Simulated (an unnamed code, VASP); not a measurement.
# Cross-check of B26P27H2 (V_B-H2) between VASP and the unnamed code

Aim: how closely do two programs agree when they are given the same cell, functional and k mesh? Of the first pair: The structure shown is the start of the unnamed-code relaxation below; VASP solves that cell, so the two are compared at the walk's first step.

Program: the unnamed code. Level of theory: plane waves, with VASP 6.6.1 beside it; r2SCAN. Results are calculated unless marked as measured.

## (1) The structure

The cell holds 55 atoms: 26 B, 27 P and 2 H. Its edges and angles: a = 9.623 Å, b = 9.623 Å, c = 9.623 Å, α = 60.0°, β = 60.0°, γ = 60.0°. It derives from BP (BP (F-43m)). Nearest the centre at fractional (0.667, 0.333, 0.667): H55 at 0.42 Å, H54 at 0.50 Å, P37 at 1.93 Å, P46 at 1.93 Å, P40 at 1.99 Å, P38 at 2.00 Å, B18 at 3.16 Å, B6 at 3.16 Å. The cell carries charge +1.

Structure file:

```cif
data_structure
_symmetry_space_group_name_H-M 'P 1'
_symmetry_Int_Tables_number 1
_cell_length_a 9.6231
_cell_length_b 9.6231
_cell_length_c 9.6231
_cell_angle_alpha 60.000
_cell_angle_beta 60.000
_cell_angle_gamma 60.000
_cell_volume 630.13
loop_
_atom_site_label
_atom_site_type_symbol
_atom_site_fract_x
_atom_site_fract_y
_atom_site_fract_z
_atom_site_occupancy
B1 B 0.00467 0.00068 0.99437 1
B2 B 0.99461 0.00033 0.33831 1
B3 B 0.99738 0.00153 0.67191 1
B4 B 0.00450 0.33110 0.99525 1
B5 B 0.00251 0.32819 0.33166 1
B6 B 0.99618 0.33018 0.66856 1
B7 B 0.99990 0.66073 0.00353 1
B8 B 0.99393 0.67039 0.33401 1
B9 B 0.99797 0.66394 0.67299 1
B10 B 0.33009 0.00518 0.00174 1
B11 B 0.32796 0.00066 0.33309 1
B12 B 0.32770 0.00156 0.67110 1
B13 B 0.33616 0.32772 0.00369 1
B14 B 0.33719 0.33475 0.33410 1
B15 B 0.33635 0.33379 0.66053 1
B16 B 0.33156 0.66746 0.99550 1
B17 B 0.33883 0.66322 0.33453 1
B18 B 0.33853 0.66178 0.66528 1
B19 B 0.67149 0.99450 0.00000 1
B20 B 0.66528 0.99547 0.33895 1
B21 B 0.66661 0.99594 0.67254 1
B22 B 0.66165 0.33184 0.00162 1
B23 B 0.67196 0.33005 0.33490 1
B24 B 0.67197 0.66191 0.00097 1
B25 B 0.66825 0.66405 0.32916 1
B26 B 0.67205 0.66314 0.66806 1
P27 P 0.25253 0.25059 0.24384 1
P28 P 0.25072 0.24954 0.58836 1
P29 P 0.25363 0.25188 0.91059 1
P30 P 0.25241 0.58737 0.24442 1
P31 P 0.24472 0.58217 0.58799 1
P32 P 0.25270 0.58150 0.92087 1
P33 P 0.25390 0.91454 0.24507 1
P34 P 0.25409 0.91072 0.58399 1
P35 P 0.25627 0.91550 0.91446 1
P36 P 0.58746 0.24482 0.25272 1
P37 P 0.58674 0.24738 0.58714 1
P38 P 0.58473 0.24489 0.92161 1
P39 P 0.58049 0.58838 0.25191 1
P40 P 0.58653 0.58632 0.57744 1
P41 P 0.58365 0.58316 0.91141 1
P42 P 0.57916 0.91358 0.25305 1
P43 P 0.57761 0.92103 0.58479 1
P44 P 0.58939 0.91531 0.91284 1
P45 P 0.91933 0.24590 0.25453 1
P46 P 0.91227 0.25580 0.58242 1
P47 P 0.91599 0.24430 0.91928 1
P48 P 0.91198 0.58404 0.24855 1
P49 P 0.91964 0.57971 0.58765 1
P50 P 0.91313 0.58734 0.91999 1
P51 P 0.92125 0.91578 0.24459 1
P52 P 0.91927 0.92031 0.58290 1
P53 P 0.91161 0.92073 0.91955 1
H54 H 0.64593 0.30865 0.64803 1
H55 H 0.65173 0.31499 0.72012 1
```

## (2) the unnamed code: relaxation, r2SCAN

The unnamed code runs on its PAW soft_1 files.

The two programs are compared at the cell with which this relaxation starts, whose forces are those of its first step.

Input file input.yaml:

```yaml
crystal:
  lattice:
    - [0.0, 2.26818541, 2.26818541]
    - [2.26818541, 0.0, 2.26818541]
    - [2.26818541, 2.26818541, 0.0]
  atoms:
    - { symbol: B, position: [0.0, 0.0, 0.0] }
    - { symbol: P, position: [0.75, 0.75, 0.75] }
  supercell: [3, 3, 3]
  defects:
    - { vacancy: 46 }
    - { interstitial: { symbol: H, position: [0.647028, 0.313695, 0.647028] } }
    - { interstitial: { symbol: H, position: [0.647028, 0.313695, 0.725582] } }
total_charge: 1
basis:
  ecutwfc: 500
  xc_grid: 2
hamiltonian:
  xc: r2scan
  pseudopotentials: { kind: paw, paw: { folder: soft_1 } }
kpoints:
  mp_grid: { grid: [2, 2, 2], shift: [0.5, 0.5, 0.5] }
scf:
  occupations: { method: fixed }
  max_iter: 60
output:
  forces: true
  charged_corrections:
    epsilon: 9.31
    static_epsilon: 9.42
    defect_position: [0.666667, 0.333333, 0.666667]
relax:
  f_tol: 0.02
  max_steps: 80
  random_displacement: { amplitude: 0.05, seed: 1523 }
checkpoint:
  write: "../qp1.relax.run"
  compress: false
  write_wavefunctions: true
  write_every: 100000
```

Launch:

```
$ dft run input.yaml --threads 4 --pin off --max-ram 7536MiB --backend cpu --events-out ev --progress --plain --runs-dir out
```

Numbers of over 12 decimals in the logs are rounded to 6 here.

The log of the run:

```text
Engine: dft, aarch64-unknown-linux-gnu
Pseudopotentials: kind: paw
Pseudopotential: B, paw, valence charge 3, recommended cutoff 500 eV (meta_gga), soft_1/B.paw
Pseudopotential: P, paw, valence charge 5, recommended cutoff 500 eV (meta_gga), soft_1/P.paw
Pseudopotential: H, paw, valence charge 1, recommended cutoff 500 eV (meta_gga), soft_1/H.paw
Functional definition: r2SCAN
  parameter k0 = 0.174
  parameter k1 = 0.065
  parameter a1 = 4.9479
  exchange = r2scan_x(k0 = k0, k1 = k1, a1 = a1)
  correlation = r2scan_c
Crystal: 55 atoms, lattice volume = 630.129 Å³
Basis set: ecut = 500 eV, 16049 PW (Γ), exchange–correlation on 144×144×144 points (8 copies of the dense FFT grid, shifted against one another)
Bands: 162, of which v1, the nominal top of the filled ones, is band 107 counted from 1 (106 counted from 0)
Symmetry: 1 space group operations
k-points: 4 of 8 (time reversal used)
Non-local potential: B, projectors of the file, l = 0: 2, l = 1: 2, l = 2: 1
Non-local potential: P, projectors of the file, l = 0: 2, l = 1: 2, l = 2: 1
Non-local potential: H, projectors of the file, l = 0: 2, l = 1: 1
PAW form: soft (Blöchl's): semilocal exchange-correlation on the pseudo side does not see the compensation charge
PAW frozen core: B, regenerated for the run's functional (the file was generated under x = pbe(κ = 0.804, μ = 0.219515), c = pbe(β = 0.066725))
PAW frozen core: P, regenerated for the run's functional (the file was generated under x = pbe(κ = 0.804, μ = 0.219515), c = pbe(β = 0.066725))
PAW one-centre angular grid: B, 302 points (default); XC on 223 of its mesh's 2233 points in the sphere
PAW one-centre angular grid: P, 302 points (default); XC on 160 Gauss nodes
PAW one-centre angular grid: H, 302 points (default); XC on 160 Gauss nodes
Initial density: superposition of atomic densities (chi_scale 0.1, normalization cell, long waves kept (reshape's long-wave potential 0.03 eV rms))
Initial wavefunctions: pseudopotential atomic-orbital guess
Functional: x = r2scan, c = r2scan; τ floored in thin density (d = 2e-4 eV/Å³)
SCF iter   1: F=—  HF=-24639.183279 eV  |F-HF|=—  |Δ(HF+E_count)|=         —  Δρ=8.65e-2  dr2=5.22e1  dr2_τ=5.54e0  ethr=3.10e-3  ⟨swp⟩=5.2  Hψ=2344  notcnv=0  defer=207
preconditioner: auto → Resta (q_TF=auto, 2.279 Å⁻¹)  ε∞=4.4  [insulator: Δε(μ)=0.014 eV  Ē_g=11.689 eV  n_scr=136 (ndim 8)  ℏωp=21.6 eV  f_vac=0.000  ε∞_Penn≈4.4]
SCF iter   2: F=—  HF=-24629.290653 eV  |F-HF|=—  |Δ(HF+E_count)|=    9.89e0  Δρ=4.24e-2  dr2=1.08e1  dr2_τ=2.57e-1  ethr=3.10e-3  ⟨swp⟩=3.0  Hψ=1132  notcnv=0  defer=212
SCF iter   3: F=—  HF=-24628.262321 eV  |F-HF|=—  |Δ(HF+E_count)|=    1.03e0  Δρ=9.39e-3  dr2=6.42e-1  dr2_τ=2.05e-2  ethr=3.10e-3  ⟨swp⟩=3.0  Hψ=898  notcnv=0  defer=212
SCF iter   4: F=—  HF=-24628.278070 eV  |F-HF|=—  |Δ(HF+E_count)|=   1.57e-2  Δρ=2.01e-3  dr2=5.61e-2  dr2_τ=2.03e-3  ethr=3.00e-4  ⟨swp⟩=3.2  Hψ=899  notcnv=0  defer=212
SCF iter   5: F=—  HF=-24628.278145 eV  |F-HF|=—  |Δ(HF+E_count)|=   7.48e-5  Δρ=7.61e-4  dr2=3.44e-3  dr2_τ=1.85e-4  ethr=2.62e-5  ⟨swp⟩=3.5  Hψ=830  notcnv=0  defer=212
SCF iter   6: F=—  HF=-24628.279010 eV  |F-HF|=—  |Δ(HF+E_count)|=   8.65e-4  Δρ=1.32e-4  dr2=9.01e-5  dr2_τ=6.42e-6  ethr=1.61e-6  ⟨swp⟩=2.5  Hψ=1015  notcnv=0  defer=212
SCF iter   7: F=-24628.279053 eV  HF=-24628.279054 eV  |F-HF|=8.66e-7  |Δ(HF+E_count)|=   4.41e-5  Δρ=2.55e-5  dr2=3.75e-6  dr2_τ=1.55e-7  ethr=4.67e-9  ⟨swp⟩=6.0  Hψ=2201  notcnv=0
SCF 1 converged in 7 iterations: F = -24628.279053 eV  dr2 = 3.75e-6
  greatest PAW one-centre occupation: 0.780 electrons in one spin orbital (limit 2), on the P atom at site 39 (counted from 0), in its partial waves of l = 0
relax step   1: F+E_penalty+E_count = -24628.27905281 eV  Δ(F+E_penalty+E_count) = +0.000e0 eV  max|allowed force component| = 5.206e0 eV/Å  Δτ_max = 0.0000 Å  (7 SCF iters, dr2 threshold 1.00e-5 eV, accepted)
Initial density: handed on by an earlier stage of this run
Initial wavefunctions: those handed on with the density
iter 1 solved again at ethr=2.85e-4 eV; its pass at ethr=3.10e-3 eV (dr2=6.10e-1 eV) is discarded
SCF iter   1: F=—  HF=-24630.609295 eV  |F-HF|=—  |Δ(HF+E_count)|=         —  Δρ=1.03e-2  dr2=6.31e-1  dr2_τ=2.04e-1  ethr=2.85e-4  ⟨swp⟩=1.8  Hψ=2589  notcnv=0  defer=208
preconditioner: auto → Resta (q_TF=auto, 2.279 Å⁻¹)  ε∞=4.6  [insulator: Δε(μ)=0.060 eV  Ē_g=11.439 eV  n_scr=136 (ndim 8)  ℏωp=21.6 eV  f_vac=0.000  ε∞_Penn≈4.6]
SCF iter   2: F=—  HF=-24630.761276 eV  |F-HF|=—  |Δ(HF+E_count)|=   1.52e-1  Δρ=5.44e-3  dr2=1.24e-1  dr2_τ=2.19e-3  ethr=2.85e-4  ⟨swp⟩=3.0  Hψ=793  notcnv=0  defer=212
SCF iter   3: F=—  HF=-24630.757307 eV  |F-HF|=—  |Δ(HF+E_count)|=   3.97e-3  Δρ=1.24e-3  dr2=8.86e-3  dr2_τ=3.65e-4  ethr=5.79e-5  ⟨swp⟩=2.5  Hψ=852  notcnv=0  defer=212
[...]
k-point 2: bands = [... 103 lower, 7.7638, 8.1643, 8.3472, 8.5734, 9.1638, 10.8594, 11.6988, 11.8255, ... 51 higher]
  k-point 3: bands = [... 103 lower, 7.7632, 8.1674, 8.3467, 8.5767, 9.1655, 10.8570, 11.6975, 11.8261, ... 51 higher]
--- Relaxed structure (10 steps of the walk, 10 accepted, 0 SCFs on fresh bases) ---
  F+E_penalty+E_count = -24631.72413607 eV   max|allowed force component| = 8.275e-3 eV/Å
  atoms:
    - { symbol: B, position: [0.000497456, -0.000953344, 0.000663817] }
    - { symbol: P, position: [0.250766, 0.248380, 0.251011] }
    - { symbol: B, position: [0.000656502, -0.00106636, 0.333188] }
    - { symbol: P, position: [0.250581, 0.248514, 0.584066] }
    - { symbol: B, position: [-0.00325361, 0.000335343, 0.668134] }
    - { symbol: P, position: [0.251624, 0.248313, 0.916800] }
    - { symbol: B, position: [0.00114911, 0.332668, -0.000129059] }
    - { symbol: P, position: [0.250329, 0.582269, 0.250611] }
    - { symbol: B, position: [-0.000728131, 0.333442, 0.332451] }
    - { symbol: P, position: [0.251326, 0.582237, 0.582758] }
    - { symbol: B, position: [0.000111149, 0.333217, 0.668018] }
    - { symbol: P, position: [0.251162, 0.582506, 0.917279] }
    - { symbol: B, position: [0.00117747, 0.666152, -0.000650755] }
    - { symbol: P, position: [0.250357, 0.915295, 0.250251] }
    - { symbol: B, position: [0.000617171, 0.665559, 0.333564] }
    - { symbol: P, position: [0.251541, 0.916464, 0.582888] }
    - { symbol: B, position: [0.00123675, 0.666134, 0.666552] }
    - { symbol: P, position: [0.250238, 0.915188, 0.918091] }
    - { symbol: B, position: [0.333936, -0.00112439, 0.000369428] }
    - { symbol: P, position: [0.583586, 0.248542, 0.251098] }
    - { symbol: B, position: [0.333315, -0.0017211, 0.333806] }
    - { symbol: P, position: [0.578312, 0.242999, 0.573745] }
    - { symbol: B, position: [0.333357, -0.001727, 0.668049] }
    - { symbol: P, position: [0.578638, 0.243876, 0.938341] }
    - { symbol: B, position: [0.331630, 0.333009, 0.00167299] }
    - { symbol: P, position: [0.583356, 0.582183, 0.249947] }
    - { symbol: B, position: [0.332952, 0.332023, 0.334409] }
    - { symbol: P, position: [0.581456, 0.599703, 0.576448] }
    - { symbol: B, position: [0.331935, 0.332692, 0.666986] }
    - { symbol: P, position: [0.583346, 0.582364, 0.918154] }
    - { symbol: B, position: [0.334092, 0.665445, 0.00068848] }
    - { symbol: P, position: [0.583416, 0.915884, 0.250807] }
    - { symbol: B, position: [0.334012, 0.665583, 0.333206] }
    - { symbol: P, position: [0.583577, 0.915410, 0.583997] }
    - { symbol: B, position: [0.335425, 0.661650, 0.668177] }
    - { symbol: P, position: [0.583376, 0.916569, 0.916690] }
    - { symbol: B, position: [0.668087, -0.00319425, 0.00131217] }
    - { symbol: P, position: [0.917252, 0.248275, 0.249970] }
    - { symbol: B, position: [0.667090, -0.00209239, 0.334331] }
    - { symbol: P, position: [0.934729, 0.246375, 0.576535] }
    - { symbol: B, position: [0.667791, -0.00334038, 0.666887] }
    - { symbol: P, position: [0.917400, 0.248305, 0.918165] }
    - { symbol: B, position: [0.666968, 0.331947, 0.00591297] }
    - { symbol: P, position: [0.918223, 0.583158, 0.248947] }
    - { symbol: B, position: [0.666934, 0.331852, 0.329441] }
    - { symbol: P, position: [0.918233, 0.583159, 0.583012] }
    - { symbol: P, position: [0.917706, 0.582639, 0.916620] }
    - { symbol: B, position: [0.667734, 0.666098, -0.000152881] }
    - { symbol: P, position: [0.917322, 0.915275, 0.250587] }
    - { symbol: B, position: [0.668520, 0.664300, 0.332324] }
    - { symbol: P, position: [0.917321, 0.916207, 0.582733] }
    - { symbol: B, position: [0.668296, 0.664973, 0.667997] }
    - { symbol: P, position: [0.917571, 0.916138, 0.917205] }
    - { symbol: H, position: [0.648571, 0.311510, 0.610740] }
    - { symbol: H, position: [0.649289, 0.316716, 0.761758] }
```

Wall time 3.7 min (4 threads of Arm Neoverse V1, shared host); peak memory 3 GiB.

## (3) VASP: single point, r2SCAN, start cell, pair 1

The same cell, functional and mesh now go to VASP, with its own data sets.

Lines of VASP's logs that name or quote its potential files are left out.

Input file INCAR:

```
SYSTEM = B26P27H2
PREC = Accurate
ENCUT = 460
EDIFF = 1E-06
NELM = 120
ISMEAR = 0
SIGMA = 0.01
LREAL = Auto
ALGO = Normal
METAGGA = R2SCAN
LASPH = .TRUE.
NELECT = 214
NBANDS = 152
LORBIT = 11
LWAVE = .FALSE.
LCHARG = .FALSE.
ISIF = 2
ISYM = 0
GGA_COMPAT = .FALSE.
LMIXTAU = .TRUE.
KPAR = 4
```

Input file POSCAR:

```
B26P27H2
1.0
    0.0000000000      6.8045562257      6.8045562257
    6.8045562257      0.0000000000      6.8045562257
    6.8045562257      6.8045562257      0.0000000000
B P H
26 27 2
Direct
    0.0046698122      0.0006761646      0.9943740637
    0.9946064080      0.0003259581      0.3383121432
    0.9973849874      0.0015342661      0.6719090633
    0.0045043349      0.3310993289      0.9952498004
    0.0025079519      0.3281947310      0.3316621136
    0.9961799860      0.3301769323      0.6685575590
    0.9998988913      0.6607309648      0.0035326330
    0.9939259081      0.6703850110      0.3340121567
    0.9979671709      0.6639381541      0.6729894424
    0.3300909605      0.0051842470      0.0017418476
    0.3279590066      0.0006581620      0.3330879230
    0.3276996216      0.0015647604      0.6711020305
    0.3361634358      0.3277202695      0.0036942894
    0.3371870882      0.3347522490      0.3341048886
    0.3363514716      0.3337868664      0.6605346992
    0.3315627684      0.6674624104      0.9954998535
    0.3388276066      0.6632165788      0.3345265179
    0.3385341268      0.6617790126      0.6652841640
    0.6714860379      0.9944955264      0.0000005144
    0.6652843844      0.9954724454      0.3389453953
    0.6666128326      0.9959435268      0.6725354818
    0.6616466013      0.3318384660      0.0016239854
    0.6719589564      0.3300501055      0.3348967110
    0.6719688027      0.6619103951      0.0009739798
    0.6682450478      0.6640459495      0.3291593053
    0.6720528640      0.6631382489      0.6680623026
    0.2525289590      0.2505883475      0.2438374297
    0.2507221549      0.2495350091      0.5883634240
    0.2536263120      0.2518815986      0.9105859801
    0.2524129338      0.5873717356      0.2444235810
    0.2447247763      0.5821745561      0.5879865442
    0.2526966407      0.5814986854      0.9208715884
    0.2538984825      0.9145411242      0.2450696922
    0.2540918824      0.9107185384      0.5839908391
    0.2562723331      0.9155035675      0.9144625004
    0.5874571930      0.2448188309      0.2527176561
    0.5867359851      0.2473798355      0.5871399791
    0.5847298293      0.2448929724      0.9216104316
    0.5804917130      0.5883755483      0.2519058471
    0.5865286975      0.5863207486      0.5774361133
    0.5836498911      0.5831611009      0.9114054311
    0.5791593705      0.9135794156      0.2530481699
    0.5776083509      0.9210348614      0.5847913322
    0.5893931018      0.9153060528      0.9128371188
    0.9193315174      0.2458992100      0.2545287220
    0.9122692640      0.2557957407      0.5824240948
    0.9159889041      0.2442980769      0.9192765542
    0.9119816626      0.5840359559      0.2485545631
    0.9196419711      0.5797088552      0.5876450083
    0.9131298639      0.5873362446      0.9199939412
    0.9212459699      0.9157847762      0.2445868540
    0.9192700145      0.9203063789      0.5829025977
    0.9116105142      0.9207338131      0.9195484309
    0.6459328653      0.3086545882      0.6480261686
    0.6517339049      0.3149946784      0.7201170565
```

Input file KPOINTS:

```
Points of the shifted mesh
8
Reciprocal
 0.2500000000  0.2500000000  0.2500000000 1
 0.2500000000  0.2500000000  0.7500000000 1
 0.2500000000  0.7500000000  0.2500000000 1
 0.2500000000  0.7500000000  0.7500000000 1
 0.7500000000  0.2500000000  0.2500000000 1
 0.7500000000  0.2500000000  0.7500000000 1
 0.7500000000  0.7500000000  0.2500000000 1
 0.7500000000  0.7500000000  0.7500000000 1
```

The projector-augmented-wave data sets are B, P and H (PBE family, release 64).

Launch:

```
$ mpirun -np 8 vasp_std
```

The log of the run:

```text
[banner, memory and clock lines left out]
running    8 mpi-ranks, on    1 nodes
[...]
|                                                                             |
|           W    W    AA    RRRRR   N    N  II  N    N   GGGG   !!!           |
|           W    W   A  A   R    R  NN   N  II  NN   N  G    G  !!!           |
|           W    W  A    A  R    R  N N  N  II  N N  N  G       !!!           |
|           W WW W  AAAAAA  RRRRR   N  N N  II  N  N N  G  GGG   !            |
|           WW  WW  A    A  R   R   N   NN  II  N   NN  G    G                |
|           W    W  A    A  R    R  N    N  II  N    N   GGGG   !!!           |
|                                                                             |
|     For optimal performance we recommend to set                             |
|       NCORE = 2 up to number-of-cores-per-socket                            |
|     NCORE specifies how many cores store one orbital (NPAR=cpu/NCORE).      |
|     This setting can greatly improve the performance of VASP for DFT.       |
[...]
DAV:   5    -0.517253631952E+03   -0.30048E-01   -0.29967E-01  3016   0.109E+00BRMIX: very serious problems
 the old and the new charge density differ
 old charge density:   215.00000 new  214.00000
BRMIX: very serious problems
 the old and the new charge density differ
 old charge density:   215.00000 new  214.00000
BRMIX: very serious problems
 the old and the new charge density differ
 old charge density:   215.00000 new  214.00000
BRMIX: very serious problems
 the old and the new charge density differ
 old charge density:   215.00000 new  214.00000
    0.410E+01
DAV:   6    -0.488288475480E+03    0.28965E+02   -0.27682E+01  2760   0.109E+01    0.246E+01
DAV:   7    -0.461236583184E+03    0.27052E+02   -0.60559E+00  2880   0.593E+00    0.622E+00
DAV:   8    -0.466709284245E+03   -0.54727E+01   -0.87837E+00  2624   0.708E+00    0.222E+00
DAV:   9    -0.467573517836E+03   -0.86423E+00   -0.98984E-01  2776   0.281E+00    0.121E+00
[...]
DAV:  19    -0.467567917265E+03   -0.15499E-05   -0.67612E-07  1696   0.273E-03    0.167E-03
DAV:  20    -0.467567915415E+03    0.18501E-05   -0.65654E-07  1512   0.268E-03    0.648E-04
DAV:  21    -0.467567915841E+03   -0.42592E-06   -0.24352E-07  1408   0.169E-03
   1 F= -.46756792E+03 E0= -.46756784E+03  d E =-.158590E-03
```

OUTCAR, selected parts (step 3):

```text
  Total       -5.3840642     -7.5740290     -7.3236609      6.2760472      2.3864134     -0.9644905
  in kB      -13.6896202    -19.2578646    -18.6212742     15.9575923      6.0677383     -2.4523311
  external PRESSURE =     -17.1895863 kB  Pullay stress =       0.0000000 kB

 POSITION                                       TOTAL-FORCE (eV/Angst)
 -----------------------------------------------------------------------------------
      6.77088      6.79805      0.03638         0.069043      0.418871     -0.525096
      2.30428      9.06992      6.77007        -1.277106      0.201245      0.570658
      4.58248     11.35881      6.79720        -0.340572     -0.429261      0.055273
      9.02522      6.80288      2.28363         0.716394     -0.025691     -0.348670
      4.49003      2.27388      2.25028         0.828808     -0.014836      0.486560
      6.79595     11.32780      9.02527         0.086864      0.314756      0.536319
      4.52002      6.82791     11.29985         0.462329     -0.339908      1.090250
      6.83448      9.03603     11.32490        -0.807277      0.719300      0.078066
      9.09720     11.37012     11.30853         0.100659     -0.513588      0.556794
      0.04713      2.25798      2.28140        -1.435804      0.208664      0.401179
      2.27099      4.49813      2.23609        -0.351277      0.432030      0.205832
      4.57720      6.79640      2.24050        -0.962672     -0.011088      0.425107
      2.25513      2.31258      4.51743        -0.530331     -1.125431      0.740714
      4.55128      4.56784      4.57225        -0.349068     -0.483826     -0.571155
[...]
-----------------------------------------------------------------------------------
    total drift:                               -0.011672      0.013510     -0.001665

  FREE ENERGIE OF THE ION-ELECTRON SYSTEM (eV)
  ---------------------------------------------------
  free  energy   TOTEN  =      -467.5679158405 eV

  energy  without entropy=     -467.5677572506  energy(sigma->0) =     -467.56783655

[... 2 further parts left out ...]
```

The run ends at a pressure of -1.72 GPa, with forces up to 7.3 eV/Å.

[end of part 1 of 2]

[Lines on the potential files, build, host, timing and source positions are cut from VASP's logs without a mark.]

[Logs are printed without paths, hosts, clocks, repeated set-up lines and the standing remarks that a program may print on its own settings, such as how far it seeks lower states.]

[Hosts, paths, dates, database ids (printed as entryN), source tags and the programs' standing remarks are cut or masked in the printed files.]

[VASP runs that did not converge can be left out without a line of their own.]
